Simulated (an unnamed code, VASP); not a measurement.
# BN: VASP beside the unnamed code, part 2 of 2

Wanted: the spread between two codes on one cell, functional and k mesh. The cell is taken from a series of runs on this material, whose earlier steps may have relaxed, scaled, displaced or heated it; both programs get it as it stands.

VASP 6.6.1 and the unnamed code.

So far: Starting point; VASP: zone-centre phonons, PBE.

## 3. The unnamed code: zone-centre phonons, PBE

Level of this step: the unnamed code beside VASP: Kohn-Sham DFT, plane waves, PBE (unnamed code).

The unnamed code runs on its PAW soft_1 files.

The same cell, functional and mesh now go to the unnamed code, which takes its cutoff from its data sets.

Input file input.yaml:

```yaml
crystal:
  lattice:
    - [0.0, 1.8010536726, 1.8845245416]
    - [1.8010536726, 0.0, 1.8845245416]
    - [1.8010536726, 1.8010536726, 0.0]
  atoms:
    - { symbol: B, position: [0.0, 0.0, 0.0] }
    - { symbol: "N", position: [0.25, 0.25, 0.25] }
kpoints:
  mp_grid: { grid: [12, 12, 12] }
hamiltonian:
  xc: pbe
  pseudopotentials: { kind: paw, paw: { folder: soft_1 } }
scf:
  occupations: { method: fixed }
output:
  eigenvalues: true
phonons:
  method: dfpt
  dielectric: true
  rigid_motions: translations
```

Command:

```sh
$ dft run input.yaml --threads 4 --pin off --max-ram 10240MiB --backend cpu --events-out ev --progress --plain --runs-dir out
```

Numbers of over 12 decimals in the logs are rounded to 6 here.

What it wrote:

```text
Engine: dft, x86_64-unknown-linux-gnu
Pseudopotentials: kind: paw
Pseudopotential: B, paw, valence charge 3, recommended cutoff 420 eV (normal), soft_1/B.paw
Pseudopotential: N, paw, valence charge 5, recommended cutoff 420 eV (normal), soft_1/N.paw
Functional definition: PBE
  parameter kappa = 0.804
  parameter beta = 0.066725
  exchange = pbe_x(kappa = kappa, mu = beta*pi^2/3)
  correlation = pbe_c(beta = beta)
Crystal: 2 atoms, lattice volume = 12.226 Å³
Basis set: ecut = 420 eV, 259 PW (Γ), exchange–correlation on 36×36×36 points (8 copies of the dense FFT grid, shifted against one another)
Bands: 8, of which v1, the nominal top of the filled ones, is band 4 counted from 1 (3 counted from 0)
Symmetry: 8 space group operations
k-points: 868 of 1728 (irreducible under 1 space group operation, time reversal used)
Non-local potential: B, projectors of the file, l = 0: 2, l = 1: 2, l = 2: 1
Non-local potential: N, projectors of the file, l = 0: 2, l = 1: 2, l = 2: 1
PAW form: soft (Blöchl's): semilocal exchange-correlation on the pseudo side does not see the compensation charge
PAW one-centre angular grid: B, 110 points (default); XC on 64 Gauss nodes
PAW one-centre angular grid: N, 110 points (default); XC on 64 Gauss nodes
Initial density: superposition of atomic densities (chi_scale 0.1, normalization cell, long waves kept (reshape's long-wave potential 0.00 eV rms))
Initial wavefunctions: pseudopotential atomic-orbital guess
Functional: x = pbe(κ = 0.804, μ = 0.219515), c = pbe(β = 0.066725)
SCF iter   1: F=—  HF=-542.839246 eV  |F-HF|=—  |Δ(HF+E_count)|=         —  Δρ=1.38e-1  dr2=1.92e0  ethr=3.10e-3  ⟨swp⟩=3.9  Hψ=39120  notcnv=0  defer=1608
preconditioner: auto → none  [insulator: Δε(μ)=5.262 eV  Ē_g=19.801 eV  n_scr=0 (ndim 8)  ℏωp=30.0 eV  f_vac=0.000  ε∞_Penn≈3.3]
SCF iter   2: F=—  HF=-542.292672 eV  |F-HF|=—  |Δ(HF+E_count)|=   5.47e-1  Δρ=6.33e-2  dr2=2.69e-1  ethr=3.10e-3  ⟨swp⟩=2.0  Hψ=20449  notcnv=0  defer=238
SCF iter   3: F=—  HF=-542.240885 eV  |F-HF|=—  |Δ(HF+E_count)|=   5.18e-2  Δρ=2.31e-2  dr2=3.90e-2  ethr=3.10e-3  ⟨swp⟩=3.0  Hψ=11366  notcnv=0  defer=1601
SCF iter   4: F=—  HF=-542.237735 eV  |F-HF|=—  |Δ(HF+E_count)|=   3.15e-3  Δρ=2.85e-3  dr2=3.62e-4  ethr=4.88e-4  ⟨swp⟩=3.0  Hψ=12160  notcnv=0  defer=1728
SCF iter   5: F=—  HF=-542.237869 eV  |F-HF|=—  |Δ(HF+E_count)|=   1.34e-4  Δρ=2.89e-4  dr2=4.99e-6  ethr=4.52e-6  ⟨swp⟩=3.0  Hψ=11800  notcnv=0  defer=1734
SCF iter   6: F=—  HF=-542.237869 eV  |F-HF|=—  |Δ(HF+E_count)|=   1.46e-7  Δρ=1.95e-5  dr2=1.21e-8  ethr=6.23e-8  ⟨swp⟩=2.8  Hψ=11078  notcnv=0  defer=52
SCF iter   7: F=—  HF=-542.237869 eV  |F-HF|=—  |Δ(HF+E_count)|=   1.42e-7  Δρ=2.22e-6  dr2=4.90e-10  ethr=1.52e-10  ⟨swp⟩=2.0  Hψ=10397  notcnv=0
SCF iter   8: F=-542.237869 eV  HF=-542.237869 eV  |F-HF|=5.68e-13  |Δ(HF+E_count)|=  9.28e-11  Δρ=9.91e-8  dr2=6.37e-13  ethr=1.25e-12  ⟨swp⟩=6.6  Hψ=35570  notcnv=0
SCF 1 converged in 8 iterations: F = -542.237869 eV  dr2 = 6.37e-13
  greatest PAW one-centre occupation: 0.786 electrons in one spin orbital (limit 2), on the N atom at site 1 (counted from 0), in its partial waves of l = 0
NSCF: frozen V_eff on 3 k-points
DFPT response loops at Γ: preconditioner auto → none (the input reference at scf.mixing.eps_inf says where Resta's filter doesn't serve); β = 0.50; Broyden in place of MSR1
SCF converged after 8 iterations
Free energy (F): -542.237869 eV
Harris-Foulkes:  -542.237869 eV  (|F-HF|=5.68e-13)
Internal energy: -542.237869 eV  (E = F + TS)
E sigma→0 (E₀):  -542.237869 eV
Fermi energy:    10.782835 eV
--- Per-component energies (eV) ---
  E_band       = 23.427287
  E_kinetic    = 181.593809
  E_local      = -162.212191  (includes V_loc(G=0)·N_el)
  E_nonlocal   = 42.048805
  E_hartree    = 49.876379
  E_xc         = -92.710226
  E_vxc        = -114.610639  (∫ρ·V_xc dr)
  E_paw        = -206.460505  (= ΣΔE_a)
  E_vpaw       = -23.146171  (= ΣTr[D̂ρ^β])
  E_aug_tail   = 0.000924  (compensation charges beyond the density's cutoff)
  E_ewald      = -354.374865
  E_smearing   = -0.000000  (= −TS)
  E_closure    = 0.000000  (closes the sum)
  Σ components = -542.237869   (vs F -542.237869, Δ=0.00e0)
--- Band table (eV; the first three rows and the last of 868) ---
  k-point 0: bands = ["-9.2190", "10.3124", "10.7828", "10.7828", "19.1965", "19.1965", "19.5161", "20.3739"]
  k-point 1: bands = ["-9.0543", "9.6719", "10.3445", "10.6258", "19.2960", "19.4656", "19.8006", "20.9884"]
  k-point 2: bands = ["-8.5669", "7.6804", "9.8265", "10.2435", "19.4801", "20.1124", "20.3869", "22.3753"]
  k-point 867: bands = ["-5.1553", "0.2551", "8.4044", "9.0987", "19.7790", "21.3790", "21.4442", "25.5353"]
--- Phonons (Γ-DFPT): 4 representative perturbations + reference, on 868 of 1728 k-points (Σ response iterations 12) ---
  k mesh reduced under 1 symmetry operation, with k and −k counted as one. Each operation leaves every solved perturbation unchanged. A smaller set is not considered because the run solves the response to a homogeneous field
  ASR residual: 4.389e-5 → 0.000e0 eV/Å²; symmetrization residual: 7.594e-7 eV/Å²
  ASR residual per site (eV/Å²): 3.21e-6 4.39e-5
  Γ frequencies (cm⁻¹): 0.00 0.00 0.00 965.52 998.51 998.51
  ε∞ (high-frequency dielectric tensor):
        4.579813    -0.000000     0.000000
       -0.000000     4.579813    -0.000000
        0.000000     0.000000     4.810762
  ε⁰ (static dielectric tensor: ions relaxed, cell fixed):
        6.941852    -0.000000     0.000000
       -0.000000     6.941852    -0.000000
        0.000000    -0.000000     7.696524
  ε⁰ − ε∞ (ionic part):
        2.362039     0.000000     0.000000
        0.000000     2.362039    -0.000000
        0.000000    -0.000000     2.885762
  softest optical mode at Γ: 965.52 cm⁻¹; the repairs (sum rule, projections) moved no ω² at Γ by more than (0.98 cm⁻¹)²
  Born effective charges Z* (e; rows j = field, columns β = displacement):
    site 0:
         1.88945    0.00000    0.00000
         0.00000    1.88945    0.00000
         0.00000   -0.00000    2.01945
    site 1:
        -1.88945    0.00000    0.00000
         0.00000   -1.88945   -0.00000
         0.00000    0.00000   -2.01945
  Z* charge neutrality: 6.796e-6 e pre-enforcement
  k-mesh period / interband length: 30.6 Å / 1.33 Å = 22.91 at k = (0.0000, 0.0000, 0.0000), direct gap 8.414 eV — 14 or more, which is no proof of convergence
  optical modes at Γ without the LO–TO term, one row a degenerate level:
      ω (cm⁻¹)  modes    IR ((D/Å)²/amu)
        965.52      1            15.4208
        998.51      2            26.9988
  optical modes at Γ + LO–TO along q̂ = [1.0000, 0.0000, 0.0000]:
      ω (cm⁻¹)  modes    IR ((D/Å)²/amu)
        965.52      1            15.4208
        998.51      1            13.4994
       1229.32      1            13.4994
  optical modes at Γ + LO–TO along q̂ = [0.0000, 1.0000, 0.0000]:
      ω (cm⁻¹)  modes    IR ((D/Å)²/amu)
        965.52      1            15.4208
        998.51      1            13.4994
       1229.32      1            13.4994
  optical modes at Γ + LO–TO along q̂ = [0.0000, 0.0000, 1.0000]:
      ω (cm⁻¹)  modes    IR ((D/Å)²/amu)
        998.51      2            26.9988
       1221.24      1            15.4208
```

It took 32 s on 4 threads of Intel Xeon at 2.50GHz (Skylake/Cascade Lake), shared host; peak memory 0.61 GiB.

## 4. Side by side

Known differences besides the potentials themselves: fixed occupations in the unnamed code, narrow Gaussian smearing in VASP; the cutoff is 420 eV in the unnamed code and 600 eV in VASP. Total energies have different zeros and are not compared.

The two programs side by side:

| quantity | unnamed code | VASP | difference |
| --- | --- | --- | --- |
| ε∞ xx | 4.58 | 4.58 | +0.04 % |
| ε∞ yy | 4.58 | 4.58 | +0.04 % |
| ε∞ zz | 4.81 | 4.81 | +0.03 % |
| Born charge of B1 (mean of the diagonal) (e) | 1.93 | 1.93 | 0.00 |
| Born charge of N2 (mean of the diagonal) (e) | -1.93 | -1.93 | 0.00 |
| optical mode 1 (cm⁻¹) | 965.5 | 971.3 | -0.60 % |
| optical mode 2 to 3 (cm⁻¹) | 998.5 | 1003.3 | -0.48 % |

Modes are paired by rising frequency, not by their patterns, so a pair may set unlike modes beside each other; they are those without the splitting of longitudinal modes.

## 5. What came out

```json
{
 "r.m.s. difference of the optical zone-centre modes, each program's sorted by frequency (zone-centre phonons, PBE)": "5.2 cm⁻¹",
 "difference in optical mode 1 (zone-centre phonons, PBE)": "-0.6 %"
}
```

What this shows: The r.m.s. difference of the optical zone-centre modes, each program's sorted by frequency is 5.2 cm⁻¹ (zone-centre phonons, PBE). Among the rows given in per cent, the largest difference of the zone-centre phonons, PBE pair is in optical mode 1, -0.6 %. Such differences can come from data sets, numerical settings and the points named under the comparisons, not from the functional's error against experiment.

[Lines on the potential files, build, host, timing and source positions are cut from VASP's logs without a mark.]

[Logs are printed without paths, hosts, clocks, repeated set-up lines and the standing remarks that a program may print on its own settings, such as how far it seeks lower states.]

[Hosts, paths, dates, database ids (printed as entryN), source tags and the programs' standing remarks are cut or masked in the printed files.]

[VASP runs that did not converge can be left out without a line of their own.]
